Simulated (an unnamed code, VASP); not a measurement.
# CeO2 in two plane-wave programs

Aim: how closely do two programs agree when they are given the same cell, functional and k mesh? The cell is taken from a series of runs on this material, whose earlier steps may have relaxed, scaled, displaced or heated it; both programs get it as it stands.

Method: plane waves, with VASP 6.6.1 beside it; HSE06, in the unnamed code.

## 1. Set-up

The structure is tetragonal, space group I4/mmm (No. 139). Conventional cell: a = 3.824 Å, b = 3.824 Å, c = 5.515 Å, α = 90.00°, β = 90.00°, γ = 90.00°. Nearest to Ce lie 8 O at 2.36 Å. O has 4 Ce at 2.36 Å nearest. Farther neighbours and most contacts between anions are not listed.

## 2. The unnamed code: single point, HSE06

The unnamed code runs on its PAW soft_1 files.

With cell and atoms fixed, the geometry can't cause a difference; cores, projectors, grids and the points listed under the comparison can.

Contents of input.yaml:

```yaml
crystal:
  lattice:
    - [0.0, 2.70365, 2.757723]
    - [2.70365, 0.0, 2.757723]
    - [2.70365, 2.70365, 0.0]
  atoms:
    - { symbol: Ce, position: [0.0, 0.0, 0.0] }
    - { symbol: O, position: [0.25, 0.25, 0.25] }
    - { symbol: O, position: [0.75, 0.75, 0.75] }
kpoints:
  mp_grid: { grid: [4, 4, 4] }
  band_path:
    path:
      - [0.0, 0.0, 0.0]
      - [0.5, 0.0, 0.5]
      - [0.625, 0.25, 0.625]
      - [0.375, 0.375, 0.75]
      - [0.5, 0.5, 0.5]
      - [0.5, 0.25, 0.75]
      - [0.2625, 0.2625, 0.525]
    npoints: 1
hamiltonian:
  xc: hse06
  pseudopotentials: { kind: paw, paw: { folder: soft_1 } }
scf:
  occupations: { method: fixed }
  n_extra_bands: 5
output:
  eigenvalues: true
```

The run is started by

```sh
> dft run input.yaml --threads 3 --pin off --max-ram 92160MiB --backend cuda --events-out ev --progress --plain --runs-dir out --devices 1 --max-vram 13GiB
```

Numbers of over 12 decimals in the logs are rounded to 6 here.

Output:

```text
scf.n_extra_bands = 5 over 12 filled bands (N_el = 24.0): the run solves 17 bands
GPUs: using 1 of 1 available (devices: 1).
Engine: dft, x86_64-unknown-linux-gnu
Pseudopotentials: kind: paw
Pseudopotential: Ce, paw, valence charge 12, recommended cutoff 420 eV (normal), soft_1/Ce.paw
Pseudopotential: O, paw, valence charge 6, recommended cutoff 420 eV (normal), soft_1/O.paw
Functional definition: HSE06
  parameter a = 0.25
  parameter omega = 0.11/bohr
  exchange = pbe_x - a*pbe_x_sr(omega) + a*exact_x_sr(omega)
  correlation = pbe_c
davidson cushion auto → on  (no smearing: the cushion is to keep the highest requested band from converging to the state above it; pin scf.eigensolver.cushion to override)
device memory: the entry about to start is reckoned to put 0.5 GiB on a device that reports 51.2 GiB free (of which the cap on the GPU budget leaves the run 13.0 GiB)
GPU FFT provider: cuFFT
GPU libraries: cuBLAS 13.8.2, cuFFT 12.4.0, cuSOLVER 12.3.4
Crystal: 3 atoms, lattice volume = 40.316 Å³
Basis set: ecut = 420 eV, 789 PW (Γ)
Bands: 17, of which v1, the nominal top of the filled ones, is band 12 counted from 1 (11 counted from 0)
Symmetry: 16 space group operations
Space group: I4/mmm (ITA 139), of the structure as read, at distance tolerance 3.4e-5 Å
k-points: 13 of 64
Non-local potential: Ce, projectors of the file, l = 0: 3, l = 1: 2, l = 2: 2, l = 3: 3
Non-local potential: O, projectors of the file, l = 0: 2, l = 1: 2, l = 2: 1
PAW form: soft (Blöchl's): semilocal exchange-correlation on the pseudo side does not see the compensation charge
PAW frozen core: Ce, regenerated for the run's functional, and the local potential with it (the file was generated under x = pbe(κ = 0.804, μ = 0.219515), c = pbe(β = 0.066725))
PAW frozen core: O, regenerated for the run's functional, and the local potential with it (the file was generated under x = pbe(κ = 0.804, μ = 0.219515), c = pbe(β = 0.066725))
PAW one-centre angular grid: Ce, 590 points (default); XC on 64 Gauss nodes
PAW one-centre angular grid: O, 110 points (default); XC on 96 Gauss nodes
Initial density: superposition of atomic densities (chi_scale 0.1, normalization cell, long waves kept (reshape's long-wave potential 0.00 eV rms))
Initial wavefunctions: pseudopotential atomic-orbital guess
GPU buffer pool allocated for 19683 grid points (all kernels)
GPU transforms: local potential and band sums: pruned to the plane-wave sphere, on 25×25×25
Functional: x = pbe(κ = 0.804, μ = 0.219515), c = pbe(β = 0.066725), warm-up for x = pbe(κ = 0.804, μ = 0.219515) + 0.25 (exact − pbe) at short range (hse, ω = 0.207870 Å⁻¹), c = pbe(β = 0.066725); HSE06 as pw.x's `hse` composes it (authors' and Libxc's form: `xc: wpbeh`)
SCF iter   1: F=—  HF=-7715.855361 eV  |F-HF|=—  |Δ(HF+E_count)|=         —  Δρ=4.66e-2  dr2=6.19e-1  ethr=1.00e-1  ⟨swp⟩=3.0  Hψ=633  notcnv=0
preconditioner: auto → none  [insulator: Δε(μ)=1.940 eV  Ē_g=10.256 eV  n_scr=14 (ndim 8)  ℏωp=27.4 eV  f_vac=0.000]
SCF iter   2: F=—  HF=-7716.006979 eV  |F-HF|=—  |Δ(HF+E_count)|=   1.52e-1  Δρ=2.23e-2  dr2=1.52e-1  ethr=2.58e-3  ⟨swp⟩=4.0  Hψ=688  notcnv=0
SCF iter   3: F=—  HF=-7716.131396 eV  |F-HF|=—  |Δ(HF+E_count)|=   1.24e-1  Δρ=3.68e-2  dr2=6.64e-1  ethr=6.31e-4  ⟨swp⟩=3.9  Hψ=628  notcnv=0  recentre
iter 4 solved again at ethr=1.71e-5 eV; its pass at ethr=6.31e-4 eV (dr2=4.10e-3 eV) is discarded
SCF iter   4: F=—  HF=-7716.035674 eV  |F-HF|=—  |Δ(HF+E_count)|=   9.57e-2  Δρ=2.63e-3  dr2=2.36e-3  ethr=1.71e-5  ⟨swp⟩=4.4  Hψ=1264  notcnv=0
eigensolver tolerance schedule: the retry pair's looser diagonalisation over-reported the residual by 0.74 of it (diagonalisation noise at 0.78 of the residual, at the tolerance the schedule requests for it); recorded, not acted on — ethr = c·dr2/N_el stays at c = 1.0e-1
SCF iter   5: F=—  HF=-7716.036439 eV  |F-HF|=—  |Δ(HF+E_count)|=   7.66e-4  Δρ=1.77e-3  dr2=9.11e-4  ethr=9.83e-6  ⟨swp⟩=3.5  Hψ=570  notcnv=0
SCF iter   6: F=-7716.036459 eV  HF=-7716.036450 eV  |F-HF|=8.79e-6  |Δ(HF+E_count)|=   1.04e-5  Δρ=3.22e-4  dr2=2.15e-5  ethr=3.80e-6  ⟨swp⟩=2.3  Hψ=501  notcnv=0
SCF 1 stopped early in 6 iterations: F = -7716.036459 eV  dr2 = 2.15e-5
  greatest PAW one-centre occupation: 0.982 electrons in one spin orbital (limit 2), on the Ce atom at site 0 (counted from 0), in its partial waves of l = 0
device memory: the entry about to start is reckoned to put 1.2 GiB on a device that reports 47.1 GiB free (of which the cap on the GPU budget leaves the run 13.0 GiB)
GPU FFT provider: cuFFT
GPU libraries: cuBLAS 13.8.2, cuFFT 12.4.0, cuSOLVER 12.3.4
Initial density: handed on by an earlier stage of this run
Initial wavefunctions: those handed on with the density
GPU buffer pool allocated for 19683 grid points (all kernels)
GPU transforms: local potential and band sums: pruned to the plane-wave sphere, on 25×25×25
Functional: x = pbe(κ = 0.804, μ = 0.219515) + 0.25 (exact − pbe) at short range (hse, ω = 0.207870 Å⁻¹), c = pbe(β = 0.066725); HSE06 as pw.x's `hse` composes it (authors' and Libxc's form: `xc: wpbeh`)
Exchange kernel: α = 0.2500, screened, ω = 0.2079 Å⁻¹, Wigner–Seitz truncation, v(0) = 1020.8716 eV·Å³, q-mesh 4×4×4, nearest image of the exchange supercell L = 15.29 Å, pair-density grid 18×18×18, without the augmentation charges, whose exchange is taken in its separable form by FFT convolution over the k-point mesh (sized by the pseudopotential files, 24×24×24 at the most), smooth part of the exact exchange by density-matrix convolution in up to 1.04 GiB of GPU memory as planned if the GPU has room (build and FFT work areas not counted)
Frozen-core exchange: fock
SCF iter   1: F=—  HF=-7719.289347 eV  |F-HF|=—  |Δ(HF+E_count)|=         —  Δρ=5.37e-2  dr2=1.67e0  ethr=8.94e-7  ⟨swp⟩=10.2  Hψ=1539  notcnv=0
preconditioner: auto → none  [insulator: Δε(μ)=5.268 eV  Ē_g=14.233 eV  n_scr=14 (ndim 8)  ℏωp=27.4 eV  f_vac=0.037]
SCF iter   2: F=—  HF=-7719.331618 eV  |F-HF|=—  |Δ(HF+E_count)|=   4.23e-2  Δρ=8.51e-2  dr2=3.39e0  ethr=8.94e-7  ⟨swp⟩=8.9  Hψ=1623  notcnv=0
SCF iter   3: F=—  HF=-7718.851446 eV  |F-HF|=—  |Δ(HF+E_count)|=   4.80e-1  Δρ=1.47e-2  dr2=5.49e-2  ethr=8.94e-7  ⟨swp⟩=7.9  Hψ=1410  notcnv=0
[...]
SCF iter   9: F=—  HF=-7718.885080 eV  |F-HF|=—  |Δ(HF+E_count)|=   5.63e-3  Δρ=3.29e-3  dr2=4.55e-3  ethr=8.94e-7  ⟨swp⟩=5.0  Hψ=922  notcnv=0
SCF iter  10: F=—  HF=-7718.885332 eV  |F-HF|=—  |Δ(HF+E_count)|=   2.52e-4  Δρ=3.22e-3  dr2=5.01e-3  ethr=8.94e-7  ⟨swp⟩=5.0  Hψ=974  notcnv=0
SCF iter  11: F=—  HF=-7718.884566 eV  |F-HF|=—  |Δ(HF+E_count)|=   7.66e-4  Δρ=1.95e-3  dr2=1.86e-3  ethr=8.94e-7  ⟨swp⟩=4.1  Hψ=695  notcnv=0
SCF iter  12: F=—  HF=-7718.884156 eV  |F-HF|=—  |Δ(HF+E_count)|=   4.10e-4  Δρ=4.54e-4  dr2=1.25e-4  ethr=8.94e-7  ⟨swp⟩=4.1  Hψ=748  notcnv=0
SCF iter  13: F=-7718.884130 eV  HF=-7718.884132 eV  |F-HF|=1.63e-6  |Δ(HF+E_count)|=   2.40e-5  Δρ=5.53e-5  dr2=5.53e-6  ethr=4.11e-7  ⟨swp⟩=3.2  Hψ=564  notcnv=0
SCF 2 stopped early in 13 iterations: F = -7718.884130 eV  dr2 = 5.53e-6
  greatest PAW one-centre occupation: 0.984 electrons in one spin orbital (limit 2), on the Ce atom at site 0 (counted from 0), in its partial waves of l = 0
hybrid outer 1: dexx = +5.322e-2 eV, tail = 1.18e-4 eV
GPU FFT provider: cuFFT
GPU libraries: cuBLAS 13.8.2, cuFFT 12.4.0, cuSOLVER 12.3.4
GPU buffer pool allocated for 19683 grid points (all kernels)
GPU transforms: local potential and band sums: pruned to the plane-wave sphere, on 25×25×25
Exchange kernel: α = 0.2500, screened, ω = 0.2079 Å⁻¹, Wigner–Seitz truncation, v(0) = 1020.8716 eV·Å³, q-mesh 4×4×4, nearest image of the exchange supercell L = 15.29 Å, pair-density grid 18×18×18, without the augmentation charges, whose exchange is taken in its separable form by FFT convolution over the k-point mesh (sized by the pseudopotential files, 24×24×24 at the most), smooth part of the exact exchange by density-matrix convolution in up to 1.04 GiB of GPU memory as planned if the GPU has room (build and FFT work areas not counted)
Frozen-core exchange: fock
SCF iter   1: F=—  HF=-7718.883821 eV  |F-HF|=—  |Δ(HF+E_count)|=         —  Δρ=1.10e-4  dr2=2.81e-6  ethr=2.45e-6  ⟨swp⟩=2.9  Hψ=523  notcnv=0
preconditioner: auto → none  [insulator: Δε(μ)=3.483 eV  Ē_g=12.586 eV  n_scr=14 (ndim 8)  ℏωp=27.4 eV  f_vac=0.041]
SCF iter   2: F=—  HF=-7718.883826 eV  |F-HF|=—  |Δ(HF+E_count)|=   5.01e-6  Δρ=4.55e-5  dr2=7.49e-7  ethr=1.00e-8  ⟨swp⟩=4.5  Hψ=922  notcnv=0
SCF iter   3: F=—  HF=-7718.883830 eV  |F-HF|=—  |Δ(HF+E_count)|=   4.34e-6  Δρ=6.01e-5  dr2=1.80e-6  ethr=1.95e-9  ⟨swp⟩=4.6  Hψ=805  notcnv=0
iter 4 solved again at ethr=5.45e-12 eV; its pass at ethr=1.95e-9 eV (dr2=1.31e-9 eV) is discarded
SCF iter   4: F=-7718.883830 eV  HF=-7718.883830 eV  |F-HF|=1.04e-9  |Δ(HF+E_count)|=   4.09e-7  Δρ=2.26e-6  dr2=1.64e-8  ethr=5.45e-12  ⟨swp⟩=4.2  Hψ=1426  notcnv=0
SCF 3 converged in 4 iterations: F = -7718.883830 eV  dr2 = 1.64e-8
hybrid outer 2: dexx = +5.231e-6 eV, tail = 1.00e-7 eV, Δε = 8.10e-3 eV (about 2.59e-4 eV left of the loop's levels)
the search or the solves at the SCF's close seem to have found levels that the self-consistency loop had missed (the run counts 3). By its estimate they hold under 1e-12 electrons; where the run keeps them, the occupations were computed again with them
device memory: the entry about to start is reckoned to put 0.3 GiB on a device that reports 38.8 GiB free (of which the cap on the GPU budget leaves the run 13.0 GiB)
NSCF: frozen V_eff on 7 k-points
hybrid SCF converged: 2 outer / 17 inner (+6 warm-up), last move |dexx| = 5.23e-6 eV, tail = 1.00e-7 eV
Stability not checked: this state was not tested for a lower state beside it, because the functional holds exact exchange (a hybrid, or Hartree-Fock), whose exchange loop this test does not read (fock_operator; see scf.lower_state_search)
Free energy (F): -7718.883831 eV
Frozen-core exchange: fock
Harris-Foulkes:  -7718.883831 eV  (|F-HF|=1.04e-9)
Internal energy: -7718.883831 eV  (E = F + TS)
E sigma→0 (E₀):  -7718.883831 eV
Fermi energy:    9.743609 eV
--- Per-component energies (eV) ---
  E_band       = -27.835925
  E_kinetic    = 583.892929
  E_local      = -924.612683  (includes V_loc(G=0)·N_el)
  E_nonlocal   = 188.066096
  E_hartree    = 344.590590
  E_xc         = -237.949255
  E_vxc        = -288.901417  (∫ρ·V_xc dr)
  E_exx        = -63.739293  (= α·E_x^exact, valence–valence)
  E_paw        = -5889.651573  (= ΣΔE_a)
  E_vpaw       = -147.984772  (= ΣTr[D̂ρ^β])
  E_aug_tail   = 0.001502  (compensation charges beyond the density's cutoff)
  E_ewald      = -1719.286897
  E_core_change = -0.195248  (= ΣΔE_core)
  E_smearing   = -0.000000  (= −TS)
  E_closure    = -0.000000  (closes the sum)
  Σ components = -7718.883831   (vs F -7718.883831, Δ=0.00e0)
--- Band table (eV; the first three rows and the last of 13) ---
  k-point 0: bands = [... 8 lower, 5.5177, 9.0339, 9.1853, 9.1853, 13.6794, 13.7192, 13.7222, 13.7222, ... 1 higher]
  k-point 1: bands = [... 8 lower, 6.9045, 8.6600, 8.9045, 8.9370, 13.6180, 13.6246, 13.6970, 13.7266, ... 1 higher]
  k-point 2: bands = [... 8 lower, 8.2765, 8.3704, 8.8262, 8.8892, 13.2252, 13.5139, 13.5231, 13.7321, ... 1 higher]
  k-point 12: bands = [... 8 lower, 8.2752, 8.9050, 8.9050, 8.9948, 13.3991, 13.4278, 13.4278, 13.6264, ... 1 higher]
```

Wall time 16 s (1 × NVIDIA H100 80GB HBM3 (shared by up to 6 runs) with 3 threads of AMD EPYC 7R13 (Zen 3), shared host); peak memory 1.1 GiB.

In the SCF lines HF is the Harris–Foulkes energy and dr2 the Hartree energy of the density residual, in eV; the loop may stop once dr2 is under the threshold and the program's other checks hold. Hψ counts applications of the Hamiltonian.

[end of part 1 of 2]

[Lines on the potential files, build, host, timing and source positions are cut from VASP's logs without a mark.]

[Logs are printed without paths, hosts, clocks, repeated set-up lines and the standing remarks that a program may print on its own settings, such as how far it seeks lower states.]

[Hosts, paths, dates, database ids (printed as entryN), source tags and the programs' standing remarks are cut or masked in the printed files.]

[VASP runs that did not converge can be left out without a line of their own.]
